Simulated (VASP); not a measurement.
## Band edges against the vacuum: H-terminated Si(111)

Aim: ionisation energy and electron affinity of H-terminated Si(111), from a slab and a bulk run lined up through core potentials.

Method: PBE; plane waves and PAW (Si), in the first sound run; inputs show where later runs differ, in VASP 6.6.1.

**Measured values to reproduce.**

For Si, diamond cubic (unstructured n-type silicon wafer, reference for black silicon, 300 K), “Enhanced near-infrared absorber: two-step fabricated structured black silicon and its device application” (2018, pmc:6179974) gives, by absorptance spectroscopy with Tauc analysis: band gap (indirect optical gap from Tauc plot of Kubelka-Munk function) 1.12 eV [Extrapolated Tauc tangent of Kubelka-Munk function at room temperature; phonon-assisted …].

**1. Set-up**

Symmetry: Fd-3m, No. 227, cubic system. Conventional cell: a = 5.430 Å, b = 5.430 Å, c = 5.430 Å, α = 90.00°, β = 90.00°, γ = 90.00°. Nearest to Si lie 4 Si at 2.35 Å.

**2. Relaxing the bulk crystal**

First cell and atoms are relaxed at a raised cutoff, so that later runs start from this functional's own cell.

The input, INCAR:

```
SYSTEM = Si
PREC = Accurate
ENCUT = 350
EDIFF = 1E-06
NELM = 120
ISMEAR = 0
SIGMA = 0.03
LREAL = .FALSE.
ALGO = Normal
GGA = PE
NBANDS = 10
LORBIT = 11
LWAVE = .FALSE.
LCHARG = .FALSE.
KPAR = 4
IBRION = 2
NSW = 40
ISIF = 3
EDIFFG = -0.02
POTIM = 0.4
```

The input, POSCAR:

```
Si
1.0
    0.0000000000      2.7150000000      2.7150000000
    2.7150000000      0.0000000000      2.7150000000
    2.7150000000      2.7150000000      0.0000000000
Si
2
Direct
    0.0000000000      0.0000000000      0.0000000000
    0.2500000000      0.2500000000      0.2500000000
```

The input, KPOINTS:

```
Automatic mesh
0
Gamma
6 6 6
0 0 0
```

Potentials, in the order of the species: Si (PBE family, release 64).

The run is started by

```
$ mpirun -np 4 vasp_std
```

Log:

```text
[banner, memory and clock lines left out]
running    4 mpi-ranks, on    1 nodes
 distrk:  each k-point on    1 cores,    4 groups
 distr:  one band on    1 cores,    1 groups

 POSCAR found type information on POSCAR Si
 POSCAR found :  1 types and       2 ions
 LDA part: xc-table for (Slater+PW92), standard interpolation
 POSCAR, INCAR and KPOINTS ok, starting setup
 FFT: planning ... GRIDC
 FFT: planning ... GRID_SOFT
 FFT: planning ... GRID
 WAVECAR not read
 entering main loop
       N       E                     dE             d eps       ncg     rms          rms(c)
DAV:   1     0.281294335346E+01    0.28129E+01   -0.25663E+03   320   0.441E+02
DAV:   2    -0.105494209677E+02   -0.13362E+02   -0.12214E+02   444   0.698E+01
DAV:   3    -0.109990186862E+02   -0.44960E+00   -0.44837E+00   404   0.112E+01
DAV:   4    -0.110029602080E+02   -0.39415E-02   -0.39409E-02   412   0.123E+00
DAV:   5    -0.110029775017E+02   -0.17294E-04   -0.17293E-04   402   0.748E-02    0.492E+00
DAV:   6    -0.108753570669E+02    0.12762E+00   -0.76370E-02   354   0.121E+00    0.301E+00
DAV:   7    -0.108171942994E+02    0.58163E-01   -0.14569E-01   364   0.180E+00    0.188E-01
DAV:   8    -0.108184341657E+02   -0.12399E-02   -0.50163E-03   352   0.415E-01    0.824E-02
DAV:   9    -0.108186445652E+02   -0.21040E-03   -0.20580E-04   408   0.916E-02    0.587E-02
DAV:  10    -0.108186679977E+02   -0.23433E-04   -0.20581E-05   366   0.277E-02    0.464E-03
DAV:  11    -0.108186688096E+02   -0.81185E-06   -0.19429E-06   380   0.778E-03
   1 F= -.10818669E+02 E0= -.10818669E+02  d E =-.108187E+02
 curvature:   0.00 expect dE= 0.000E+00 dE for cont linesearch  0.000E+00
 trial: gam= 0.00000 g(F)=  0.372E-46 g(S)=  0.146E-01 ort = 0.000E+00 (trialstep = 0.100E+01)
 search vector abs. value=  0.146E-01
 bond charge predicted
       N       E                     dE             d eps       ncg     rms          rms(c)
DAV:   1    -0.108278676103E+02   -0.91996E-02   -0.17069E-01   338   0.190E+00    0.387E-01
DAV:   2    -0.108249025550E+02    0.29651E-02   -0.29463E-03   340   0.301E-01    0.243E-01
DAV:   3    -0.108233070419E+02    0.15955E-02   -0.30208E-03   340   0.233E-01    0.768E-02
DAV:   4    -0.108233086139E+02   -0.15719E-05   -0.50335E-05   362   0.485E-02    0.668E-02
DAV:   5    -0.108233009311E+02    0.76828E-05   -0.92248E-06   346   0.176E-02    0.158E-02
DAV:   6    -0.108233011078E+02   -0.17676E-06   -0.13458E-07   188   0.268E-03
   2 F= -.10823301E+02 E0= -.10823301E+02  d E =-.463230E-02
 trial-energy change:   -0.004632  1 .order   -0.004820   -0.014626    0.004986
 step:   0.7346(harm=  0.7458)  dis= 0.00000  next Energy=   -10.823966 (dE=-0.530E-02)
 bond charge predicted
       N       E                     dE             d eps       ncg     rms          rms(c)
DAV:   1    -0.108242744299E+02   -0.97350E-03   -0.12195E-02   336   0.511E-01    0.104E-01
DAV:   2    -0.108240678051E+02    0.20662E-03   -0.21042E-04   340   0.802E-02    0.647E-02
DAV:   3    -0.108239607834E+02    0.10702E-03   -0.21395E-04   334   0.621E-02    0.211E-02
DAV:   4    -0.108239614904E+02   -0.70707E-06   -0.35575E-06   338   0.130E-02
   3 F= -.10823961E+02 E0= -.10823961E+02  d E =-.529268E-02
 curvature:  -0.37 expect dE=-0.569E-07 dE for cont linesearch -0.569E-07
 trial: gam=-0.00322 g(F)=  0.753E-46 g(S)=  0.153E-06 ort = 0.473E-04 (trialstep = 0.947E+00)
 search vector abs. value=  0.102E-09
 reached required accuracy - stopping structural energy minimisation
```

The job ended after 2.4 s (4 MPI ranks of Intel Xeon 6975P-C (Granite Rapids), shared host; peak memory 0.47 GiB).

Lines that name or quote the potential files are left out of all logs, and their timing lines are given in words.

Parts of OUTCAR (step 2):

```text
ion  position               nearest neighbor table
   1  0.000  0.000  0.000-   2 2.35   2 2.35   2 2.35   2 2.35
   2  0.250  0.250  0.250-   1 2.35   1 2.35   1 2.35   1 2.35

  LATTYP: Found a face centered cubic cell.
 ALAT       =     5.4300000000

 Subroutine GETGRP returns: Found 48 space group operations
 (whereof 24 operations were pure point group operations)

The static configuration has the point symmetry T_d .
 The point group associated with its full space group is O_h .

 Found     16 irreducible k-points:

   k-points           NKPTS =     16   k-points in BZ     NKDIM =     16   number of bands    NBANDS=     10

   dimension x,y,z NGX =    24 NGY =   24 NGZ =   24
   dimension x,y,z NGXF=    48 NGYF=   48 NGZF=   48

   ENCUT  =  350.0 eV  25.72 Ry    5.07 a.u.   5.86  5.86  5.86*2*pi/ulx,y,z

   NELECT =       8.0000    total number of electrons

 k-points in reciprocal lattice and weights: Automatic mesh
   0.00000000  0.00000000  0.00000000       0.005
   0.16666667  0.00000000  0.00000000       0.037
   0.33333333  0.00000000  0.00000000       0.037
   0.50000000  0.00000000  0.00000000       0.019
   0.16666667  0.16666667  0.00000000       0.028
   0.33333333  0.16666667  0.00000000       0.111
   0.50000000  0.16666667  0.00000000       0.111
  -0.33333333  0.16666667  0.00000000       0.111
  -0.16666667  0.16666667  0.00000000       0.056
[...]
-0.33333333  0.33333333  0.16666667       0.111
  -0.33333333  0.50000000  0.16666667       0.056

 average (electrostatic) potential at core
       1 -83.4692       2 -83.4692

 E-fermi :   5.8092

 k-point     1 :       0.0000    0.0000    0.0000
  band No.  band energies     occupation
      1      -6.1921      2.00000
      2       5.6251      2.00000
      3       5.6251      2.00000
      4       5.6251      2.00000
      5       8.1791      0.00000
      6       8.1791      0.00000
      7       8.1791      0.00000
      8       8.7589      0.00000
      9      13.3339      0.00000
    ...

 k-point     2 :       0.1667    0.0000    0.0000
  band No.  band energies     occupation
      1      -5.8374      2.00000
      2       3.2608      2.00000
      3       5.1838      2.00000
      4       5.1838      2.00000
      5       7.9099      0.00000
      6       8.8159      0.00000
      7       8.8159      0.00000
      8      10.9040      0.00000
      9      12.7126      0.00000
    ...

 k-point     3 :       0.3333    0.0000    0.0000
  band No.  band energies     occupation
      1      -4.8418      2.00000
      2       0.3535      2.00000
      3       4.6414      2.00000
      4       4.6414      2.00000
      5       7.3169      0.00000
      6       9.1270      0.00000
      7       9.1270      0.00000
      8      13.4083      0.00000
      9      13.5812      0.00000
    ...

  Total        0.0016253      0.0016253      0.0016253      0.0000000      0.0000000     -0.0000000
  in kB        0.0636894      0.0636894      0.0636894      0.0000000      0.0000000     -0.0000000
  external PRESSURE =       0.0636894 kB  Pullay stress =       0.0000000 kB

  energy-cutoff  :      350.00
  volume of cell :       40.89
      direct lattice vectors                 reciprocal lattice vectors
    -0.000000000  2.734344326  2.734344326    -0.182859194  0.182859194  0.182859194
     2.734344326 -0.000000000  2.734344326     0.182859194 -0.182859194  0.182859194
     2.734344326  2.734344326  0.000000000     0.182859194  0.182859194 -0.182859194

 POSITION                                       TOTAL-FORCE (eV/Angst)
 -----------------------------------------------------------------------------------
      0.00000      0.00000      0.00000         0.000000      0.000000      0.000000
      1.36717      1.36717      1.36717        -0.000000     -0.000000     -0.000000
 -----------------------------------------------------------------------------------
    total drift:                               -0.000000     -0.000000      0.000000

  FREE ENERGIE OF THE ION-ELECTRON SYSTEM (eV)
  ---------------------------------------------------
  free  energy   TOTEN  =       -10.8239614904 eV

  energy  without entropy=      -10.8239614904  energy(sigma->0) =      -10.82396149

 reached required accuracy - stopping structural energy minimisation

 total charge
# of ion       s       p       d       tot
------------------------------------------
    1        0.748   0.933   0.000   1.681
    2        0.748   0.933   0.000   1.681
--------------------------------------------------
tot          1.497   1.865   0.000   3.362

[... 3 further parts left out ...]
```

CONTCAR:

```
Si
   1.00000000000000
    -0.0000000000000000    2.7343443264274088    2.7343443264274088
     2.7343443264274088   -0.0000000000000000    2.7343443264274088
     2.7343443264274088    2.7343443264274088    0.0000000000000000
  Si
     2
Direct
     0.0000000000000000    0.0000000000000000    0.0000000000000000
     0.2500000000000000    0.2500000000000000    0.2500000000000000
```

The run keeps the 48 symmetry operations of its start, so it cannot find a distortion of lower symmetry.

The steps of the relaxation:

| step | energy less that of the first step (eV) | largest force (eV/Å) | pressure (GPa) | volume (Å³) |
| --- | --- | --- | --- | --- |
| 1 | 0.0000 | 0.0000 | 2.01 | 40.03 |
| 2 | -0.0046 | 0.0000 | -0.67 | 41.20 |
| 3 | -0.0053 | 0.0000 | 0.01 | 40.89 |

| conventional cell, symmetrised | before | after | change |
| --- | --- | --- | --- |
| a (Å) | 5.430 | 5.469 | +0.7 % |
| b (Å) | 5.430 | 5.469 | +0.7 % |
| c (Å) | 5.430 | 5.469 | +0.7 % |
| volume (Å³/atom) | 20.01 | 20.44 | +2.2 % |

Final coordinates:

```xyz
2
Lattice="0.0000 2.7343 2.7343 2.7343 0.0000 2.7343 2.7343 2.7343 0.0000" Properties=species:S:1:pos:R:3 pbc="T T T"
Si    0.0000    0.0000    0.0000
Si    1.3672    1.3672    1.3672
```

Numbers from this step:

| Quantity | Value |
| --- | --- |
| electronic cycles | 21 |
| electrons | 8 |
| free energy (TOTEN) | -10.82 eV |
| Fermi energy | 5.809 eV |

The run ended after 3 ionic steps, 0.005 eV below its first step, once forces and stress met EDIFFG = -0.02.

**3. Band edges of the bulk**

A static bulk run at the slab's cutoff gives the band edges and the core potentials that tie them to the slab.

The input, INCAR:

```
SYSTEM = Si
PREC = Normal
ENCUT = 320
EDIFF = 1E-06
NELM = 120
ISMEAR = 0
SIGMA = 0.03
LREAL = .FALSE.
ALGO = Normal
GGA = PE
NBANDS = 10
LORBIT = 11
LWAVE = .FALSE.
LCHARG = .FALSE.
KPAR = 4
```

The input, POSCAR:

```
Si
1.0
    0.0000000000      2.7343443264      2.7343443264
    2.7343443264      0.0000000000      2.7343443264
    2.7343443264      2.7343443264      0.0000000000
Si
2
Direct
    0.0000000000      0.0000000000      0.0000000000
    0.2500000000      0.2500000000      0.2500000000
```

The input, KPOINTS:

```
Automatic mesh
0
Gamma
14 14 14
0 0 0
```

The run is started by

```
$ mpirun -np 4 vasp_std
```

Log:

```text
[... set-up lines as in an earlier step ...]
 entering main loop
       N       E                     dE             d eps       ncg     rms          rms(c)
DAV:   1     0.204082740280E+01    0.20408E+01   -0.24607E+03  2088   0.419E+02
DAV:   2    -0.106834070922E+02   -0.12724E+02   -0.12328E+02  2944   0.687E+01
DAV:   3    -0.110114748162E+02   -0.32807E+00   -0.32755E+00  2566   0.100E+01
DAV:   4    -0.110137772865E+02   -0.23025E-02   -0.23023E-02  2606   0.108E+00
DAV:   5    -0.110137959581E+02   -0.18672E-04   -0.18671E-04  2598   0.817E-02    0.482E+00
DAV:   6    -0.108980870170E+02    0.11571E+00   -0.68568E-02  2314   0.114E+00    0.294E+00
DAV:   7    -0.108445061982E+02    0.53581E-01   -0.13287E-01  2368   0.171E+00    0.171E-01
DAV:   8    -0.108456865830E+02   -0.11804E-02   -0.48134E-03  2318   0.402E-01    0.798E-02
DAV:   9    -0.108458899261E+02   -0.20334E-03   -0.19814E-04  2656   0.889E-02    0.566E-02
DAV:  10    -0.108459132954E+02   -0.23369E-04   -0.21545E-05  2374   0.281E-02    0.490E-03
DAV:  11    -0.108459139173E+02   -0.62193E-06   -0.15919E-06  2580   0.710E-03
   1 F= -.10845914E+02 E0= -.10845914E+02  d E =-.965927E-13
```

It took 2.6 s on 4 MPI ranks; peak memory 0.46 GiB; 7 s of CPU time.

From OUTCAR (step 3):

```text
  LATTYP: Found a face centered cubic cell.
 ALAT       =     5.4686886528

 Found    104 irreducible k-points:

   k-points           NKPTS =    104   k-points in BZ     NKDIM =    104   number of bands    NBANDS=     10

   dimension x,y,z NGX =    18 NGY =   18 NGZ =   18
   dimension x,y,z NGXF=    36 NGYF=   36 NGZF=   36

   ENCUT  =  320.0 eV  23.52 Ry    4.85 a.u.   5.64  5.64  5.64*2*pi/ulx,y,z

   NELECT =       8.0000    total number of electrons

 E-fermi :   5.7481

 k-point     1 :       0.0000    0.0000    0.0000
  band No.  band energies     occupation
      1      -6.1990      2.00000
      2       5.6171      2.00000
      3       5.6171      2.00000
      4       5.6171      2.00000
      5       8.1761      0.00000
      6       8.1761      0.00000
      7       8.1761      0.00000
      8       8.7497      0.00000
      9      13.3425      0.00000
    ...

 k-point     2 :       0.0714    0.0000    0.0000
  band No.  band energies     occupation
      1      -6.1333      2.00000
      2       4.9510      2.00000
      3       5.5113      2.00000
      4       5.5113      2.00000
      5       8.2048      0.00000
      6       8.3318      0.00000
      7       8.3319      0.00000
      8       9.2769      0.00000
      9      13.1370      0.00000
    ...

  Total       -0.0203462     -0.0203462     -0.0203462      0.0000000      0.0000000     -0.0000000
  in kB       -0.7972663     -0.7972663     -0.7972663      0.0000000      0.0000000     -0.0000000
  external PRESSURE =      -0.7972663 kB  Pullay stress =       0.0000000 kB

  energy-cutoff  :      320.00
  volume of cell :       40.89
      direct lattice vectors                 reciprocal lattice vectors
     0.000000000  2.734344326  2.734344326    -0.182859194  0.182859194  0.182859194
     2.734344326  0.000000000  2.734344326     0.182859194 -0.182859194  0.182859194
     2.734344326  2.734344326  0.000000000     0.182859194  0.182859194 -0.182859194

 POSITION                                       TOTAL-FORCE (eV/Angst)
 -----------------------------------------------------------------------------------
      0.00000      0.00000      0.00000        -0.000000      0.000000      0.000000
      1.36717      1.36717      1.36717         0.000000     -0.000000     -0.000000
 -----------------------------------------------------------------------------------
    total drift:                               -0.000000     -0.000000     -0.000000

  FREE ENERGIE OF THE ION-ELECTRON SYSTEM (eV)
  ---------------------------------------------------
  free  energy   TOTEN  =       -10.8459139173 eV

  energy  without entropy=      -10.8459139173  energy(sigma->0) =      -10.84591392

 total charge
# of ion       s       p       d       tot
------------------------------------------
    1        0.751   0.930   0.000   1.682
    2        0.751   0.930   0.000   1.682
--------------------------------------------------
tot          1.503   1.861   0.000   3.364

[... 2 parts as in an earlier step ...]

[... 7 further parts left out ...]
```

The gap is read on the k-mesh alone, so it is an upper bound where the band edges lie off the mesh.

This step gave:

| Item | Value |
| --- | --- |
| electronic cycles | 11 |
| free energy (TOTEN) | -10.85 eV |
| Fermi energy | 5.748 eV |
| metallic | no |
| gap on the k-mesh | 0.6138 eV |
| least direct gap on the k-mesh | 2.559 eV |

[end of part 1 of 3]

[Lines on the potential files, build, host, timing and source positions are cut from VASP's logs without a mark.]

[Logs are printed without paths, hosts, clocks, repeated set-up lines and the standing remarks that a program may print on its own settings, such as how far it seeks lower states.]

[Hosts, paths, dates, database ids (printed as entryN), source tags and the programs' standing remarks are cut or masked in the printed files.]

[Runs that stopped without an error message from VASP are left out.]

[In band tables of VASP the shares of atoms and orbitals are scaled to a sum of 1 inside the atoms' spheres.]
